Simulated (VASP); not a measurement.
Set up this calculation in VASP 6.6.1, as the native input.

```yaml
Task: work function
Functional: PBE
Potentials_or_basis: VASP PAW PBE potentials, release 64 (Ta_pv, Ru_pv)
Cutoff: 520 eV
k_mesh: 6 × 6 × 1
Occupations: fermi-dirac, width 0.05 eV
Spin: no spin polarisation
Dipole_correction: yes
Further_INCAR_settings: ALGO = Fast; EDIFF = 1e-06
```

The structure of TaRu lies in POSCAR:

```
TaRu
1.0
    3.1870000000      0.0000000000      0.0000000000
    0.0000000000      3.1870000000      0.0000000000
    0.0000000000      0.0000000000     26.1545000000
Ta Ru
4 4
Direct
    0.5000000000      0.5000000000      0.2867575369
    0.5000000000      0.5000000000      0.4086103730
    0.5000000000      0.5000000000      0.5304632090
    0.5000000000      0.5000000000      0.6523160450
    0.0000000000      0.0000000000      0.3476839550
    0.0000000000      0.0000000000      0.4695367910
    0.0000000000      0.0000000000      0.5913896270
    0.0000000000      0.0000000000      0.7132424631
```

The input as run:

INCAR

```
PREC = Accurate
ENCUT = 520
EDIFF = 1E-6
ISMEAR = -1
SIGMA = 0.05
LREAL = F
LASPH = T
NELM = 100
ALGO = Fast
ISIF = 2
LWAVE = F
LCHARG = T
LDIPOL = T
IDIPOL = 3
DIPOL = 0.5 0.5 0.500
GGA = PE
LELF = T
LVHAR = T
LVACPOTAV = T
```

KPOINTS

```
Automatic mesh
0
Gamma
  6 6 1
```

Potentials or basis: VASP PAW PBE potentials, release 64 (Ta_pv, Ru_pv).

Run with:

```bash
$ cat potpaw_PBE.64/Ta_pv/POTCAR potpaw_PBE.64/Ru_pv/POTCAR > POTCAR
$ mpirun -np 1 vasp_std > vasp.out
```

It gave:

```json
{"Largest force": "2.804 eV/Å", "Band gap on the k mesh": "none (metal or under the smearing width)", "Work function of the upper face": "4.07 eV", "Work function of the lower face": "4.58 eV"}
```

It took 4.7 min on 1 thread of AMD EPYC 9R45 96-Core Processor (Zen 5), on a shared host, peak memory 0.37 GiB.
